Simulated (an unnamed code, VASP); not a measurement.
# Cross-check of As between VASP and the unnamed code

Wanted: the spread between two codes on one cell, functional and k mesh. The cell is taken from a series of runs on this material, whose earlier steps may have relaxed or scaled it; both programs get it as it stands.

Main program and level: unnamed code; plane waves, with VASP 6.6.1 beside it; zone-centre phonons at PBEsol.

## Step 1: Starting point

It takes space group R-3m (No. 166, trigonal). The conventional cell has a = 3.783 Å, b = 3.783 Å, c = 10.088 Å, α = 90.00°, β = 90.00°, γ = 120.00°. As has 3 As at 2.53 Å nearest.

## Step 2: unnamed code: zone-centre phonons, PBEsol

The unnamed code runs on its default PAW (the set named soft_2) files.

Second derivatives magnify differences that forces hide, and they need a tight electronic threshold.

Contents of input.yaml:

```yaml
crystal:
  lattice:
    - [1.891474129, 1.0920430976, 3.3625695795]
    - [-1.891474129, 1.0920430976, 3.3625695795]
    - [0.0, -2.1840861951, 3.3625695795]
  atoms:
    - { symbol: As, position: [0.269793323, 0.269793323, 0.269793323] }
    - { symbol: As, position: [0.730206677, 0.730206677, 0.730206677] }
kpoints:
  mp_grid: { grid: [12, 12, 12] }
hamiltonian:
  xc: pbesol
scf:
  occupations: { method: methfessel_paxton, width: 0.15 }
output:
  eigenvalues: true
phonons:
  method: dfpt
```

On the command line:

```sh
$ dft run input.yaml --threads 4 --pin off --max-ram 7168MiB --backend cpu --events-out ev --progress --plain --runs-dir out
```

Numbers of over 12 decimals in the logs are rounded to 6 here.

What it wrote:

```text
Engine: dft, aarch64-unknown-linux-gnu
Pseudopotentials: kind: paw
Pseudopotential: As, paw, valence charge 15, recommended cutoff 420 eV (normal), As.paw
Functional definition: PBEsol
  exchange = pbesol_x
  correlation = pbesol_c
Crystal: 2 atoms, lattice volume = 41.674 Å³
Basis set: ecut = 420 eV, 821 PW (Γ), exchange–correlation on 54×54×54 points (8 copies of the dense FFT grid, shifted against one another)
Bands: 19, of which v1, the nominal top of the filled ones, is band 15 counted from 1 (14 counted from 0)
Symmetry: 12 space group operations
k-points: 476 of 1728 (irreducible under 2 space group operations, time reversal used)
Non-local potential: As, projectors of the file, l = 0: 2, l = 1: 2, l = 2: 3, l = 3: 1
PAW form: soft (Blöchl's): semilocal exchange-correlation on the pseudo side does not see the compensation charge
PAW frozen core: As, regenerated for the run's functional, and the local potential with it (the file was generated under x = pbe(κ = 0.804, μ = 0.219515), c = pbe(β = 0.066725))
PAW one-centre angular grid: As, 590 points (default); XC on 64 Gauss nodes
Initial density: superposition of atomic densities (neutral atoms: chi_scale 0, normalization atom), corrected by the library's trained network
Initial wavefunctions: pseudopotential atomic-orbital guess
Functional: x = pbesol(κ = 0.804, μ = 0.123457), c = pbesol(β = 0.046)
SCF iter   1: F=—  HF=-9626.048126 eV  |F-HF|=—  |Δ(HF+E_count)|=         —  Δρ=1.82e-3  dr2=1.26e-3  ethr=1.77e-3  ⟨swp⟩=5.1  Hψ=41477  notcnv=0
preconditioner: auto → none  [insulator: Δε(μ)=0.107 eV  Ē_g=10.302 eV  σ=0.150 eV  W_gap=0.51  n_scr=14 (ndim 8)  ℏωp=18.2 eV  f_vac=0.004  D(μ)=0.07/eV (n_scr^D=0)  ε∞_Penn≈4.1]
SCF iter   2: F=—  HF=-9626.047309 eV  |F-HF|=—  |Δ(HF+E_count)|=   8.17e-4  S|Δr|=    0.00e0  Δρ=8.15e-4  dr2=1.30e-4  ethr=4.21e-6  ⟨swp⟩=2.0  Hψ=19990  notcnv=0
SCF iter   3: F=—  HF=-9626.047389 eV  |F-HF|=—  |Δ(HF+E_count)|=   8.00e-5  S|Δr|=    0.00e0  Δρ=3.15e-4  dr2=1.75e-5  ethr=4.32e-7  ⟨swp⟩=2.8  Hψ=16416  notcnv=0
SCF iter   4: F=—  HF=-9626.047407 eV  |F-HF|=—  |Δ(HF+E_count)|=   1.84e-5  S|Δr|=    0.00e0  Δρ=4.28e-5  dr2=6.10e-7  ethr=5.83e-8  ⟨swp⟩=2.4  Hψ=13206  notcnv=0
SCF iter   5: F=—  HF=-9626.047407 eV  |F-HF|=—  |Δ(HF+E_count)|=   3.73e-7  S|Δr|=    0.00e0  Δρ=7.86e-6  dr2=1.48e-8  ethr=2.03e-9  ⟨swp⟩=2.0  Hψ=16188  notcnv=0
SCF iter   6: F=—  HF=-9626.047407 eV  |F-HF|=—  |Δ(HF+E_count)|=   1.39e-8  S|Δr|=    0.00e0  Δρ=5.51e-7  dr2=6.84e-11  ethr=4.93e-11  ⟨swp⟩=2.0  Hψ=11385  notcnv=0
SCF iter   7: F=-9626.047407 eV  HF=-9626.047407 eV  |F-HF|=3.64e-12  |Δ(HF+E_count)|=  3.64e-11  S|Δr|=    0.00e0  Δρ=6.54e-8  dr2=8.28e-13  ethr=1.00e-12  ⟨swp⟩=5.0  Hψ=39440  notcnv=0
SCF 1 converged in 7 iterations: F = -9626.047407 eV  dr2 = 8.28e-13
  greatest PAW one-centre occupation: 0.999 electrons in one spin orbital (limit 2), on the As atom at site 1 (counted from 0), in its partial waves of l = 2
DFPT response loops at Γ: preconditioner auto → Kerker (q_TF=auto, 2.583 Å⁻¹) (partly filled bands, converged f_vac=0.001); β = 1.00, the filter's whole step (`scf.mixing.beta` (0.50) is not read by the response loops under this deck's `scf.mixing.preconditioner`; to damp them name `kerker` or `kerker_dos`, under which they read `scf.mixing.beta`, and type it under 1.00, their step now; both keys bind the ground state too); Broyden in place of MSR1
SCF converged after 7 iterations
Stability not checked: this state was not tested for a lower state beside it, because cold or Methfessel-Paxton smearing, or corrected tetrahedra, fill the levels in a way that the test cannot read (fill_not_monotonic; see scf.lower_state_search)
Free energy (F): -9626.047407 eV
Harris-Foulkes:  -9626.047407 eV  (|F-HF|=3.64e-12)
Internal energy: -9626.047728 eV  (E = F + TS)
E sigma→0 (E₀):  -9626.047487 eV
Entropy (-TS):   0.000322 eV (0.161 meV/atom)
Fermi energy:    11.078364 eV
--- Per-component energies (eV) ---
  E_band       = -456.871674
  E_kinetic    = 205.431413
  E_local      = -3254.104767  (includes V_loc(G=0)·N_el)
  E_nonlocal   = -1336.744795
  E_hartree    = 1811.702844
  E_xc         = -157.646596
  E_vxc        = -158.743195  (∫ρ·V_xc dr)
  E_paw        = -3584.897843  (= ΣΔE_a)
  E_vpaw       = 463.883932  (= ΣTr[D̂ρ^β])
  E_aug_tail   = 0.000015  (compensation charges beyond the density's cutoff)
  E_ewald      = -3311.720857
  E_core_change = 1.932857  (= ΣΔE_core)
  E_smearing   = 0.000322  (= −TS)
  E_closure    = 0.000000  (closes the sum)
  Σ components = -9626.047407   (vs F -9626.047407, Δ=0.00e0)
--- Band table (eV; the first three rows and the last of 476) ---
  k-point 0: bands = [... 11 lower, 5.5299, 8.7311, 9.0263, 9.0263, 13.2036, 14.2305, 14.2305, 17.5812]
  k-point 1: bands = [... 11 lower, 5.1307, 8.7549, 8.9796, 9.1137, 13.2780, 14.0087, 14.0749, 17.0739]
  k-point 2: bands = [... 11 lower, 4.1665, 8.6847, 8.8634, 9.4120, 13.1061, 13.5367, 13.6162, 16.7062]
  k-point 475: bands = [... 11 lower, 0.7107, 9.3824, 9.3824, 10.4180, 11.4667, 11.4667, 12.6521, 19.5294]
--- Phonons (Γ-DFPT): 2 representative perturbations + reference, on 476 of 1728 k-points (Σ response iterations 6) ---
  k mesh reduced under 2 symmetry operations, with k and −k counted as one. Each operation leaves every solved perturbation unchanged. A smaller set is not used because it would not reduce the number of displacements times k-points to solve
  ASR residual: 1.240e-5 → 0.000e0 eV/Å²; symmetrization residual: 1.167e-5 eV/Å²
  ASR residual per site (eV/Å²): 1.24e-5 1.24e-5
  Γ frequencies (cm⁻¹): 0.00 0.00 0.00 166.90 166.90 236.09
  non-analytic LO–TO correction: not included (Born effective charges unavailable; polar crystals: no LO–TO splitting at Γ)
```

Run time: 30 s. Hardware: 4 threads of Arm Neoverse V1, shared host; peak memory 1.3 GiB.

## Step 3: VASP: zone-centre phonons, PBEsol

The same cell, functional, mesh and smearing now go to VASP, with its own data sets and cutoff.

Lines of VASP's logs that name or quote its potential files are left out.

Contents of INCAR:

```
SYSTEM = As
PREC = Accurate
ENCUT = 500
EDIFF = 1E-08
NELM = 120
ISMEAR = 1
SIGMA = 0.15
LREAL = .FALSE.
ALGO = Normal
GGA = PS
NBANDS = 11
LORBIT = 11
LWAVE = .FALSE.
LCHARG = .FALSE.
ISIF = 2
IBRION = 8
LASPH = .TRUE.
GGA_COMPAT = .FALSE.
KPAR = 2
```

Contents of POSCAR:

```
As
1.0
    1.8914741290      1.0920430976      3.3625695795
   -1.8914741290      1.0920430976      3.3625695795
    0.0000000000     -2.1840861951      3.3625695795
As
2
Direct
    0.2697933230      0.2697933230      0.2697933230
    0.7302066770      0.7302066770      0.7302066770
```

Contents of KPOINTS:

```
Automatic mesh
0
Gamma
12 12 12
0 0 0
```

PAW data sets: As (PBE family, release 64).

On the command line:

```sh
$ mpirun -np 2 vasp_std
```

What it wrote:

```text
[banner, memory and clock lines left out]
running    2 mpi-ranks, on    1 nodes
 distrk:  each k-point on    1 cores,    2 groups
 distr:  one band on    1 cores,    1 groups

 POSCAR found type information on POSCAR As
 POSCAR found :  1 types and       2 ions
|                                                                             |
|               ----> ADVICE to this user running VASP <----                  |
|                                                                             |
|     You enforced a specific xc type in the INCAR file but a different       |
|     [... a line on the potential file left out ...]
|     I HOPE YOU KNOW WHAT YOU ARE DOING!                                     |
|                                                                             |

 LDA part: xc-table for (Slater+PW92), standard interpolation
 POSCAR, INCAR and KPOINTS ok, starting setup
 FFT: planning ... GRIDC
 FFT: planning ... GRID_SOFT
 FFT: planning ... GRID
 WAVECAR not read
 entering main loop
       N       E                     dE             d eps       ncg     rms          rms(c)
DAV:   1     0.270339230802E+02    0.27034E+02   -0.41756E+03  4158   0.736E+02
DAV:   2    -0.884552564989E+01   -0.35879E+02   -0.34370E+02  5855   0.113E+02
DAV:   3    -0.102390677623E+02   -0.13935E+01   -0.13897E+01  5151   0.236E+01
DAV:   4    -0.102456455016E+02   -0.65777E-02   -0.65760E-02  4699   0.181E+00
DAV:   5    -0.102456616640E+02   -0.16162E-04   -0.16162E-04  4910   0.971E-02    0.336E+00
DAV:   6    -0.102278484752E+02    0.17813E-01   -0.43559E-03  4686   0.404E-01    0.200E+00
DAV:   7    -0.102176313422E+02    0.10217E-01   -0.98761E-03  4560   0.622E-01    0.676E-02
DAV:   8    -0.102176580544E+02   -0.26712E-04   -0.24448E-04  4719   0.104E-01    0.220E-02
DAV:   9    -0.102176702568E+02   -0.12202E-04   -0.23275E-05  4791   0.313E-02    0.957E-03
DAV:  10    -0.102176695753E+02    0.68151E-06   -0.22448E-06  4764   0.856E-03    0.255E-03
DAV:  11    -0.102176695185E+02    0.56803E-07   -0.25789E-07  4692   0.335E-03    0.547E-04
DAV:  12    -0.102176695130E+02    0.55604E-08   -0.18253E-08  4072   0.759E-04
   1 F= -.10217670E+02 E0= -.10217791E+02  d E =0.363577E-03
 Linear response reoptimize wavefunctions to high precision
DAV:   1    -0.102176695264E+02   -0.13463E-07   -0.18543E-09  3727   0.264E-04
DAV:   2    -0.102176695264E+02   -0.20748E-10   -0.12709E-10  2403   0.740E-05
 Linear response DOF=           2
 Linear response progress:
  Degree of freedom:   1/  2
       N       E                     dE             d eps       ncg     rms          rms(c)
RMM:   1    -0.400524097810E-01   -0.40052E-01    0.44209E-02 45768   0.109E+00
RMM:   2    -0.395832363061E-01    0.46917E-03   -0.13685E-03 30221   0.222E-01    0.655E-02
RMM:   3    -0.395410837152E-01    0.42153E-04    0.43264E-06 32616   0.268E-02    0.379E-02
RMM:   4    -0.395706041883E-01   -0.29520E-04    0.14475E-05 32773   0.237E-02    0.248E-03
RMM:   5    -0.395840739857E-01   -0.13470E-04    0.36747E-06 33436   0.289E-03    0.699E-04
RMM:   6    -0.395836004181E-01    0.47357E-06    0.77435E-08 33760   0.410E-04    0.273E-04
RMM:   7    -0.395821870058E-01    0.14134E-05   -0.30526E-07 33776   0.266E-04    0.238E-05
RMM:   8    -0.395821994904E-01   -0.12485E-07   -0.87819E-09 34991   0.279E-05    0.156E-05
RMM:   9    -0.395821290824E-01    0.70408E-07   -0.70101E-10 34123   0.235E-05    0.129E-06
RMM:  10    -0.395821277166E-01    0.13658E-08   -0.78361E-09 28164   0.103E-05    0.497E-07
 first order change of Fermi-energy  -0.34322E-04
 force on displaced ion       1 direction 1 :  -4.015  -0.000  -0.001
 Linear response progress:
  Degree of freedom:   2/  2
       N       E                     dE             d eps       ncg     rms          rms(c)
RMM:   1    -0.412932892169E-01   -0.41293E-01    0.44389E-02  9345   0.109E+00
RMM:   2    -0.404417373591E-01    0.85155E-03   -0.13948E-03  6489   0.225E-01    0.655E-02
RMM:   3    -0.402049293906E-01    0.23681E-03   -0.53549E-05  7130   0.390E-02    0.380E-02
RMM:   4    -0.400570958355E-01    0.14783E-03   -0.44636E-05  7152   0.344E-02    0.954E-03
RMM:   5    -0.400791783775E-01   -0.22083E-04    0.73518E-08  7189   0.609E-03    0.161E-03
RMM:   6    -0.400794897372E-01   -0.31136E-06    0.10951E-07  7344   0.603E-04    0.612E-04
RMM:   7    -0.400784609729E-01    0.10288E-05   -0.57844E-08  7342   0.436E-04    0.731E-05
RMM:   8    -0.400783812439E-01    0.79729E-07   -0.68515E-09  7481   0.625E-05    0.401E-05
RMM:   9    -0.400783372580E-01    0.43986E-07    0.83988E-10  7567   0.271E-05    0.338E-06
RMM:  10    -0.400783322345E-01    0.50235E-08   -0.13764E-10  7052   0.128E-05    0.185E-06
 first order change of Fermi-energy  -0.29880E+00
 force on displaced ion       1 direction 3 :   0.000  -0.000  -7.830
 Linear response finished
```

From OUTCAR (step 3):

```text
ion  position               nearest neighbor table
   1  0.270  0.270  0.270-   2 2.53   2 2.53   2 2.53
   2  0.730  0.730  0.730-   1 2.53   1 2.53   1 2.53

  LATTYP: Found a trigonal (rhomboedric) cell.
 ALAT       =     4.0096267513
 COS(alpha) =     0.5549355427

 Subroutine GETGRP returns: Found 12 space group operations
 (whereof 12 operations were pure point group operations)

The static configuration has the point symmetry D_3d.

 Found    189 irreducible k-points:

   k-points           NKPTS =    189   k-points in BZ     NKDIM =    189   number of bands    NBANDS=     11

   dimension x,y,z NGX =    30 NGY =   30 NGZ =   30
   dimension x,y,z NGXF=    60 NGYF=   60 NGZF=   60

   ENCUT  =  500.0 eV  36.75 Ry    6.06 a.u.   7.31  7.31  7.31*2*pi/ulx,y,z

   NELECT =      10.0000    total number of electrons

 k-points in reciprocal lattice and weights: Automatic mesh
   0.00000000  0.00000000  0.00000000       0.001
   0.08333333 -0.00000000 -0.00000000       0.003
   0.16666667 -0.00000000  0.00000000       0.003
   0.25000000  0.00000000  0.00000000       0.003
   0.33333333 -0.00000000  0.00000000       0.003
   0.41666667  0.00000000  0.00000000       0.003
   0.50000000  0.00000000  0.00000000       0.002
   0.08333333  0.08333333  0.00000000       0.003
   0.16666667  0.08333333  0.00000000       0.007
[...]
-0.41666667  0.50000000  0.41666667       0.003
   0.50000000  0.50000000  0.50000000       0.001

 average (electrostatic) potential at core
       1 -49.4867       2 -49.4867

  Total        0.1131631      0.1131631      0.0751670     -0.0000000      0.0000000      0.0000000
  in kB        4.3506366      4.3506366      2.8898500     -0.0000000      0.0000000      0.0000000
  external PRESSURE =       3.8637077 kB  Pullay stress =       0.0000000 kB

  energy-cutoff  :      500.00
  volume of cell :       41.67
      direct lattice vectors                 reciprocal lattice vectors
     1.891474129  1.092043098  3.362569580     0.264344086  0.152619129  0.099130539
    -1.891474129  1.092043098  3.362569580    -0.264344086  0.152619129  0.099130539
     0.000000000 -2.184086195  3.362569580     0.000000000 -0.305238259  0.099130539

 POSITION                                       TOTAL-FORCE (eV/Angst)
 -----------------------------------------------------------------------------------
      0.00000      0.00000      2.72160         0.000000     -0.000000     -0.057127
      0.00000      0.00000      7.36611         0.000000      0.000000      0.057127
 -----------------------------------------------------------------------------------
    total drift:                               -0.000000     -0.000000      0.000000

 Eigenvectors and eigenvalues of the dynamical matrix
 ----------------------------------------------------

   1 f  =    7.147319 THz    44.907927 2PiTHz  238.408885 cm-1    29.558921 meV
             X         Y         Z           dx          dy          dz
      0.000000  0.000000  2.721596     0.000000   -0.000000   -0.707107
      0.000000  0.000000  7.366112    -0.000000    0.000000    0.707107

   2 f  =    5.118250 THz    32.158913 2PiTHz  170.726441 cm-1    21.167371 meV
             X         Y         Z           dx          dy          dz
      0.000000  0.000000  2.721596    -0.000006    0.707107   -0.000000
      0.000000  0.000000  7.366112     0.000006   -0.707107    0.000000

   3 f  =    5.118250 THz    32.158913 2PiTHz  170.726441 cm-1    21.167371 meV
             X         Y         Z           dx          dy          dz
      0.000000  0.000000  2.721596     0.707107    0.000006   -0.000000
      0.000000  0.000000  7.366112    -0.707107   -0.000006    0.000000

   4 f  =    0.000000 THz     0.000000 2PiTHz    0.000002 cm-1     0.000000 meV
             X         Y         Z           dx          dy          dz
      0.000000  0.000000  2.721596     0.000004   -0.509687    0.490121
      0.000000  0.000000  7.366112     0.000004   -0.509687    0.490121

   5 f/i=    0.000000 THz     0.000000 2PiTHz    0.000002 cm-1     0.000000 meV
             X         Y         Z           dx          dy          dz
      0.000000  0.000000  2.721596     0.707107    0.000001   -0.000004
      0.000000  0.000000  7.366112     0.707107    0.000001   -0.000004

   6 f/i=    0.000000 THz     0.000001 2PiTHz    0.000004 cm-1     0.000001 meV
             X         Y         Z           dx          dy          dz
      0.000000  0.000000  2.721596     0.000002    0.490121    0.509687
      0.000000  0.000000  7.366112     0.000002    0.490121    0.509687

 ELASTIC MODULI CONTR FROM IONIC RELAXATION (kBar)
 Direction    XX          YY          ZZ          XY          YZ          ZX
 --------------------------------------------------------------------------------
 XX        -110.2985    -85.8960   -190.5965      0.0000     60.3866     -0.0000
 YY         -85.8960   -110.2985   -190.5965     -0.0000    -60.3866      0.0000
 ZZ        -190.5965   -190.5965   -370.3164      0.0000     -0.0000     -0.0000
 XY           0.0000     -0.0000      0.0000    -12.2012     -0.0000     58.9928
 YZ          60.3866    -60.3866     -0.0000     -0.0000   -298.8665      0.0000
 ZX          -0.0000      0.0000     -0.0000     58.9928      0.0000   -285.2290
 --------------------------------------------------------------------------------
```

Energies printed during the response cycles are not total energies of the cell. The PAW data sets were made with PBE, which is usual practice but a small mismatch for other functionals.

## Step 4: Differences

Known differences besides the PAW data sets themselves: the data sets differ in valence electrons: 30 a cell in the unnamed code, 10 in VASP; the data sets hold 30 valence electrons in the unnamed code (default PAW (the set named soft_2) files) and 10 in VASP; the cutoff is 420 eV in the unnamed code and 500 eV in VASP; the unnamed code makes its cores anew for this functional, VASP keeps those of its PBE data sets. Total energies have different zeros and are not compared.

The two programs side by side:

| quantity | unnamed code | VASP | difference |
| --- | --- | --- | --- |
| mode 4 to 5 (cm⁻¹) | 166.9 | 170.7 | -2.24 % |
| mode 6 (cm⁻¹) | 236.1 | 238.4 | -0.97 % |

## Step 5: Summary of results

* difference in mode 4 to 5 (zone-centre phonons, PBEsol): -2.2 %

What this shows: The difference in mode 4 to 5 is -2.2 % (zone-centre phonons, PBEsol), within the 3 % picked in this series as the mark of a large difference. How closely two codes agree says nothing of how well the functional describes the real material.

[Lines on the potential files, build, host, timing and source positions are cut from VASP's logs without a mark.]

[Logs are printed without paths, hosts, clocks, repeated set-up lines and the standing remarks that a program may print on its own settings, such as how far it seeks lower states.]

[Hosts, paths, dates, database ids (printed as entryN), source tags and the programs' standing remarks are cut or masked in the printed files.]
